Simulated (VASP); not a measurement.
# KNaICl (P4mm) in VASP: further runs

The runs below take KNaICl through single point, with PBEsol.

All numbers are computed with VASP 6.6.1; they aren't measurements. Logs are shortened: lines on timing, memory, paths and dates and some standing lists are left out, and cuts for length are marked.

**1. The cell of the first run**

The structure is tetragonal, space group P4mm (No. 99). The conventional cell has a = 4.544 Å, b = 4.544 Å, c = 6.685 Å, α = 90.00°, β = 90.00°, γ = 90.00°. K (site symmetry 4mm) has 4 Cl at 3.21 Å and 2 I at 3.34 to 3.35 Å within 4.2 Å. Within 4.1 Å of Na (site symmetry 4mm) lie 2 Cl at 3.12 to 3.56 Å and 4 I at 3.22 Å. I (site symmetry 4mm) has 4 Na at 3.22 Å and 2 K at 3.34 to 3.35 Å within 4.2 Å. Cl (site symmetry 4mm) has 2 Na at 3.12 to 3.56 Å and 4 K at 3.21 Å within 4.1 Å.

**2. Single point, PBEsol (atoms displaced along a vibrational mode, the cell strained)**

The input, INCAR:

```
SYSTEM = KNaICl
ALGO = Normal
EDIFF = 1E-6
ENCUT = 500
GGA = PS
GGA_COMPAT = .FALSE.
ISIF = 2
ISMEAR = 0
LASPH = .TRUE.
LCHARG = .FALSE.
LREAL = .FALSE.
LWAVE = .FALSE.
NBANDS = 23
NELM = 120
PREC = Accurate
SIGMA = 0.05
```

The input, KPOINTS:

```
k-points
0
G
  4 4 2
  0 0 0
```

The input, POSCAR:

```
KNaICl
1.0
    4.5442789340      0.0000000000      0.0000000000
    0.0000000000      4.5442789340      0.0000000000
    0.0000000000      0.0000000000      6.6848318089
K Na I Cl
1 1 1 1
Direct
    0.5000000000      0.5000000000      0.4999384545
    0.0000000000      0.0000000000     -0.0209429353
    0.5000000000      0.5000000000      0.0005249467
    0.0000000000      0.0000000000      0.5117704231
```

Potentials or basis: VASP PAW PBE potentials, release 64 (K_sv, Na_pv, I, Cl).

On the command line:

```
> cat potpaw_PBE.64/K_sv/POTCAR potpaw_PBE.64/Na_pv/POTCAR potpaw_PBE.64/I/POTCAR potpaw_PBE.64/Cl/POTCAR > POTCAR
> mpirun -np 1 vasp_std > vasp.out
```

OUTCAR:

```text
SYSTEM = KNaICl
   EDIFF = 1E-6
   ENCUT = 500
   GGA = PS
   ISIF = 2
   ISMEAR = 0
   LASPH = .TRUE.
   LREAL = .FALSE.
   NELM = 120
   PREC = Accurate

 ion  position               nearest neighbor table
   1  0.500  0.500  0.500-   4 3.21   4 3.21   4 3.21   4 3.21   3 3.34   3 3.35
   2  0.000  0.000  0.979-
   3  0.500  0.500  0.001-   1 3.34   1 3.35
   4  0.000  0.000  0.512-   1 3.21   1 3.21   1 3.21   1 3.21

  LATTYP: Found a simple tetragonal cell.
 ALAT       =     4.5442789340
 C/A-ratio  =     1.4710434606

  Lattice vectors:

 A1 = (   4.5442789340,   0.0000000000,   0.0000000000)
 A2 = (   0.0000000000,   4.5442789340,   0.0000000000)
 A3 = (   0.0000000000,   0.0000000000,   6.6848318089)

Analysis of symmetry for initial positions (statically):
=====================================================================
 Subroutine PRICEL returns:
 Original cell was already a primitive cell.

 Routine SETGRP: Setting up the symmetry group for a
 simple tetragonal supercell.

 Subroutine GETGRP returns: Found  8 space group operations
 (whereof  8 operations were pure point group operations)
 out of a pool of 16 trial point group operations.

The static configuration has the point symmetry C_4v.

Analysis of symmetry for dynamics (positions and initial velocities):
=====================================================================
 Subroutine PRICEL returns:
 Original cell was already a primitive cell.

 Routine SETGRP: Setting up the symmetry group for a
 simple tetragonal supercell.

 Subroutine GETGRP returns: Found  8 space group operations
 (whereof  8 operations were pure point group operations)
 out of a pool of 16 trial point group operations.

The dynamic configuration has the point symmetry C_4v.

 Subroutine INISYM returns: Found  8 space group operations
 (whereof  8 operations are pure point group operations),
 and found     1 'primitive' translations

----------------------------------------------------------------------------------------

                                     Primitive cell

  volume of cell :     138.0449

  direct lattice vectors                    reciprocal lattice vectors
     4.544278934  0.000000000  0.000000000     0.220056914  0.000000000  0.000000000
     0.000000000  4.544278934  0.000000000     0.000000000  0.220056914  0.000000000
     0.000000000  0.000000000  6.684831809     0.000000000  0.000000000  0.149592395

  length of vectors
     4.544278934  4.544278934  6.684831809     0.220056914  0.220056914  0.149592395

  position of ions in fractional coordinates (direct lattice)
     0.500000000  0.500000000  0.499938454
     0.000000000  0.000000000  0.979057065
     0.500000000  0.500000000  0.000524947
     0.000000000  0.000000000  0.511770423

  ion indices of the primitive-cell ions
   primitive index   ion index
                 1           1
                 2           2
                 3           3
                 4           4

----------------------------------------------------------------------------------------

 KPOINTS: k-points

Automatic generation of k-mesh.
 Grid dimensions read from file:
 generate k-points for:    4    4    2

 Generating k-lattice:

  Cartesian coordinates                     Fractional coordinates (reciprocal lattice)
     0.055014229  0.000000000  0.000000000     0.250000000  0.000000000  0.000000000
     0.000000000  0.055014229  0.000000000     0.000000000  0.250000000  0.000000000
     0.000000000  0.000000000  0.074796197     0.000000000  0.000000000  0.500000000

  Length of vectors
     0.055014229  0.055014229  0.074796197

  Shift w.r.t. Gamma in fractional coordinates (k-lattice)
     0.000000000  0.000000000  0.000000000

 Subroutine IBZKPT returns following result:
 ===========================================

 Found     12 irreducible k-points:

 Following reciprocal coordinates:
            Coordinates               Weight
  0.000000  0.000000  0.000000      1.000000
  0.250000  0.000000  0.000000      4.000000
  0.500000  0.000000  0.000000      2.000000
  0.250000  0.250000  0.000000      4.000000
  0.500000  0.250000  0.000000      4.000000
  0.500000  0.500000  0.000000      1.000000
  0.000000  0.000000  0.500000      1.000000
  0.250000  0.000000  0.500000      4.000000
  0.500000  0.000000  0.500000      2.000000
  0.250000  0.250000  0.500000      4.000000
  0.500000  0.250000  0.500000      4.000000
  0.500000  0.500000  0.500000      1.000000
   k-points           NKPTS =     12   k-points in BZ     NKDIM =     12   number of bands    NBANDS=     23
   number of dos      NEDOS =    301   number of ions     NIONS =      4
   total plane-waves  NPLWV =  64800
   dimension x,y,z NGX =    36 NGY =   36 NGZ =   50
   dimension x,y,z NGXF=    72 NGYF=   72 NGZF=  100
   ions per type =               1   1   1   1
   NGX,Y,Z   is equivalent  to a cutoff of  13.17, 13.17, 12.43 a.u.
   NGXF,Y,Z  is equivalent  to a cutoff of  26.34, 26.34, 24.87 a.u.
 SYSTEM =  KNaICl
   PREC   = accura    normal or accurate (medium, high low for compatibility)
   ISTART =      0    job   : 0-new  1-cont  2-samecut
   ICHARG =      2    charge: 1-file 2-atom 10-const
   ISPIN  =      1    spin polarized calculation?
   LNONCOLLINEAR =      F non collinear calculations
   LSORBIT =      F    spin-orbit coupling
   LASPH  =      T    aspherical Exc in radial PAW
   ENCUT  =  500.0 eV  36.75 Ry    6.06 a.u.   8.29  8.29 12.19*2*pi/ulx,y,z
   NELM   =    120;   NELMIN=  2; NELMDL= -5     # of ELM steps
   EDIFF  = 0.1E-05   stopping-criterion for ELM
   LREAL  =      F    real-space projection
   EDIFFG = 0.1E-04   stopping-criterion for IOM
   NSW    =      0    number of steps for IOM
   IBRION =     -1    ionic relax: 0-MD 1-quasi-New 2-CG
   NFREE  =      0    steps in history (QN), initial steepest desc. (CG)
   ISIF   =      2    stress and relaxation
   ISYM   =      2    0-nonsym 1-usesym 2-fastsym
   POTIM  = 0.5000    time-step for ionic-motion
   TEBEG  =    0.0;   TEEND  =   0.0 temperature during run
   PSTRESS=    0.0 pullay stress
   NELECT =      30.0000    total number of electrons
   NUPDOWN=      -1.0000    fix difference up-down
   EMIN   =  10.00;   EMAX   =-10.00  energy-range for DOS
   EFERMI =   0.00;   METHOD = LEGACY
   ISMEAR =     0;   SIGMA  =   0.05  broadening in eV -4-tet -1-fermi 0-gaus
   EFERMI_NEDOS =   21; number of points for ismear=-14 and -15
   IALGO  =     38    algorithm
   IMIX   =      4    mixing-type and parameters
     AMIX     =   0.40;   BMIX     =  1.00
     AMIX_MAG =   1.60;   BMIX_MAG =  1.00
  volume/ion in A,a.u.               =      34.51       232.89
  Fermi-wavevector in a.u.,A,eV,Ry     =   0.984257  1.859976 13.180800  0.968761
  Thomas-Fermi vector in A             =   2.115476
   LORBIT       =      0    0 simple, 1 ext, 2 COOP (PROOUT), +10 PAW based schemes
   GGA     = PS    functional components
   LHFCALC =     F    Hartree Fock is set to
   AEXX    =    0.0000 exact exchange contribution
   IVDW    =     0    specifies the selected vdW correction
   LEPSILON=     F    determine dielectric tensor
   LRPA    =     F    only Hartree local field effects (RPA)
 non-spin polarized calculation
 Gauss-broadening in eV      SIGMA  =   0.05
  energy-cutoff  :      500.00
  volume of cell :      138.04
 maximum number of plane-waves:      3544
 NGX is ok and might be reduce to    36
   NGX = 17   NGY = 17   NGZ = 25

 number of electron      29.9999989 magnetization

 Free energy of the ion-electron system (eV)
  ---------------------------------------------------
  ext. energy  EPLUGINS =         0.00000000
  ---------------------------------------------------
  free energy    TOTEN  =       -12.50029135 eV

  energy without entropy =      -12.50029135  energy(sigma->0) =      -12.50029135

 E-fermi :  -0.5710     XC(G=0):  -7.5254

 val. band max:       -0.8030208747   @ k =   0.5000   0.0000   0.0000
 cond. band min:       3.0918660313   @ k =   0.0000   0.0000   0.0000
 fundamental gap:      3.8948869060
 Fermi energy:        -0.5709866179

 k-point     1 :       0.0000    0.0000    0.0000
  band No.  band energies     occupation
      1     -28.3953      2.00000
      2     -22.8729      2.00000
      3     -22.8729      2.00000
      4     -22.8645      2.00000
      5     -13.0709      2.00000
      6     -12.0528      2.00000
[... 15 lines left out ...]
     22       7.6949      0.00000
     23       8.0321      0.00000

 k-point     2 :       0.2500    0.0000    0.0000
  band No.  band energies     occupation
      1     -28.3939      2.00000
      2     -22.8745      2.00000
      3     -22.8726      2.00000
      4     -22.8644      2.00000
      5     -13.1468      2.00000
      6     -12.0494      2.00000
[... 15 lines left out ...]
     22       8.0022      0.00000
     23       8.1100      0.00000

 k-point     3 :       0.5000    0.0000    0.0000
  band No.  band energies     occupation
      1     -28.3926      2.00000
      2     -22.8761      2.00000
      3     -22.8723      2.00000
      4     -22.8643      2.00000
      5     -13.2142      2.00000
      6     -12.0458      2.00000
[... 15 lines left out ...]
     22       7.8304      0.00000
     23       7.8402      0.00000

 k-point     4 :       0.2500    0.2500    0.0000
  band No.  band energies     occupation
      1     -28.3926      2.00000
      2     -22.8742      2.00000
      3     -22.8740      2.00000
      4     -22.8643      2.00000
      5     -13.1359      2.00000
      6     -12.0461      2.00000
[... 15 lines left out ...]
     22       8.1616      0.00000
     23       8.5421      0.00000

 k-point     5 :       0.5000    0.2500    0.0000
  band No.  band energies     occupation
      1     -28.3914      2.00000
      2     -22.8756      2.00000
      3     -22.8737      2.00000
      4     -22.8642      2.00000
      5     -13.1271      2.00000
      6     -12.0427      2.00000
[... 15 lines left out ...]
     22       9.1269      0.00000
     23       9.2666      0.00000

 k-point     6 :       0.5000    0.5000    0.0000
  band No.  band energies     occupation
      1     -28.3902      2.00000
      2     -22.8751      2.00000
      3     -22.8751      2.00000
      4     -22.8641      2.00000
      5     -13.0225      2.00000
      6     -12.0396      2.00000
[... 15 lines left out ...]
     22       8.7011      0.00000
     23       8.7763      0.00000

 k-point     7 :       0.0000    0.0000    0.5000
  band No.  band energies     occupation
      1     -28.3952      2.00000
      2     -22.8729      2.00000
      3     -22.8729      2.00000
      4     -22.8645      2.00000
      5     -13.0666      2.00000
      6     -12.2360      2.00000
[... 15 lines left out ...]
     22       8.3475      0.00000
     23       8.3621      0.00000

 k-point     8 :       0.2500    0.0000    0.5000
  band No.  band energies     occupation
      1     -28.3939      2.00000
      2     -22.8745      2.00000
      3     -22.8726      2.00000
      4     -22.8644      2.00000
      5     -13.1439      2.00000
      6     -12.2204      2.00000
[... 15 lines left out ...]
     22       7.9432      0.00000
     23       8.3543      0.00000

 k-point     9 :       0.5000    0.0000    0.5000
  band No.  band energies     occupation
      1     -28.3925      2.00000
      2     -22.8761      2.00000
      3     -22.8723      2.00000
      4     -22.8643      2.00000
      5     -13.2123      2.00000
      6     -12.2051      2.00000
[... 15 lines left out ...]
     22       8.3666      0.00000
     23       8.8225      0.00000

 k-point    10 :       0.2500    0.2500    0.5000
  band No.  band energies     occupation
      1     -28.3926      2.00000
      2     -22.8742      2.00000
      3     -22.8740      2.00000
      4     -22.8644      2.00000
      5     -13.1334      2.00000
      6     -12.2072      2.00000
[... 15 lines left out ...]
     22       8.2378      0.00000
     23       8.3305      0.00000

 k-point    11 :       0.5000    0.2500    0.5000
  band No.  band energies     occupation
      1     -28.3913      2.00000
      2     -22.8756      2.00000
      3     -22.8737      2.00000
      4     -22.8643      2.00000
      5     -13.1254      2.00000
      6     -12.1945      2.00000
[... 15 lines left out ...]
     22       8.5015      0.00000
     23       8.7550      0.00000

 k-point    12 :       0.5000    0.5000    0.5000
  band No.  band energies     occupation
      1     -28.3901      2.00000
      2     -22.8751      2.00000
      3     -22.8751      2.00000
      4     -22.8642      2.00000
      5     -13.0209      2.00000
      6     -12.1841      2.00000
[... 15 lines left out ...]
     22       8.1135      0.00000
     23       9.2054      0.00000

------------------------ aborting loop because EDIFF is reached ----------------------------------------

  FORCE on cell =-STRESS in cart. coord.  units (eV):
  Direction    XX          YY          ZZ          XY          YZ          ZX
  --------------------------------------------------------------------------------------
  -------------------------------------------------------------------------------------
  Total       -0.9031947     -0.9031947     -0.0906596      0.0000000      0.0000000     -0.0000000
  in kB      -10.4826603    -10.4826603     -1.0522141      0.0000000      0.0000000     -0.0000000
  external PRESSURE =      -7.3391782 kB  Pullay stress =       0.0000000 kB

 VOLUME and BASIS-vectors are now :
 -----------------------------------------------------------------------------
  energy-cutoff  :      500.00
  volume of cell :      138.04
      direct lattice vectors                 reciprocal lattice vectors
     4.544278934  0.000000000  0.000000000     0.220056914  0.000000000  0.000000000
     0.000000000  4.544278934  0.000000000     0.000000000  0.220056914  0.000000000
     0.000000000  0.000000000  6.684831809     0.000000000  0.000000000  0.149592395

 POSITION                                       TOTAL-FORCE (eV/Angst)
 -----------------------------------------------------------------------------------
      2.27214      2.27214      3.34200         0.000000     -0.000000      0.006021
      0.00000      0.00000      6.54483         0.000000      0.000000     -0.100756
      2.27214      2.27214      0.00351         0.000000      0.000000      0.002720
      0.00000      0.00000      3.42110        -0.000000      0.000000      0.092015
 -----------------------------------------------------------------------------------
    total drift:                                0.000000      0.000000      0.000079

  FREE ENERGIE OF THE ION-ELECTRON SYSTEM (eV)
  ---------------------------------------------------
  free  energy   TOTEN  =       -12.5002913527 eV

  energy  without entropy=      -12.5002913527  energy(sigma->0) =      -12.50029135
```

It took 27 s on 1 thread of Intel Xeon 8481C, shared host; peak memory 0.26 GiB.

Results:

- Free energy: -12.5003 eV
- Pressure: -0.7 GPa
- Largest force: 0.101 eV/Å
- Band gap on the k mesh: 3.89 eV (least direct gap 3.92 eV)

Forces on the atoms (eV/Å):
```
K    0.000  0.000  0.006
Na   0.000  0.000 -0.101
I    0.000  0.000  0.003
Cl   0.000  0.000  0.092
```

Stress tensor (GPa, compression positive):
```
-1.05  0.00  0.00
 0.00 -1.05  0.00
 0.00  0.00 -0.11
```

Caveat: the k points lie up to 0.47 Å⁻¹ apart; the cell differs from its parent crystal (atoms displaced along a vibrational mode, the cell strained); the PAW data sets were made with another functional, which shifts forces and pressure a little; spin-orbit coupling is left out, which moves the levels of the heavy elements.

(Part 1 of 2 ends here.)
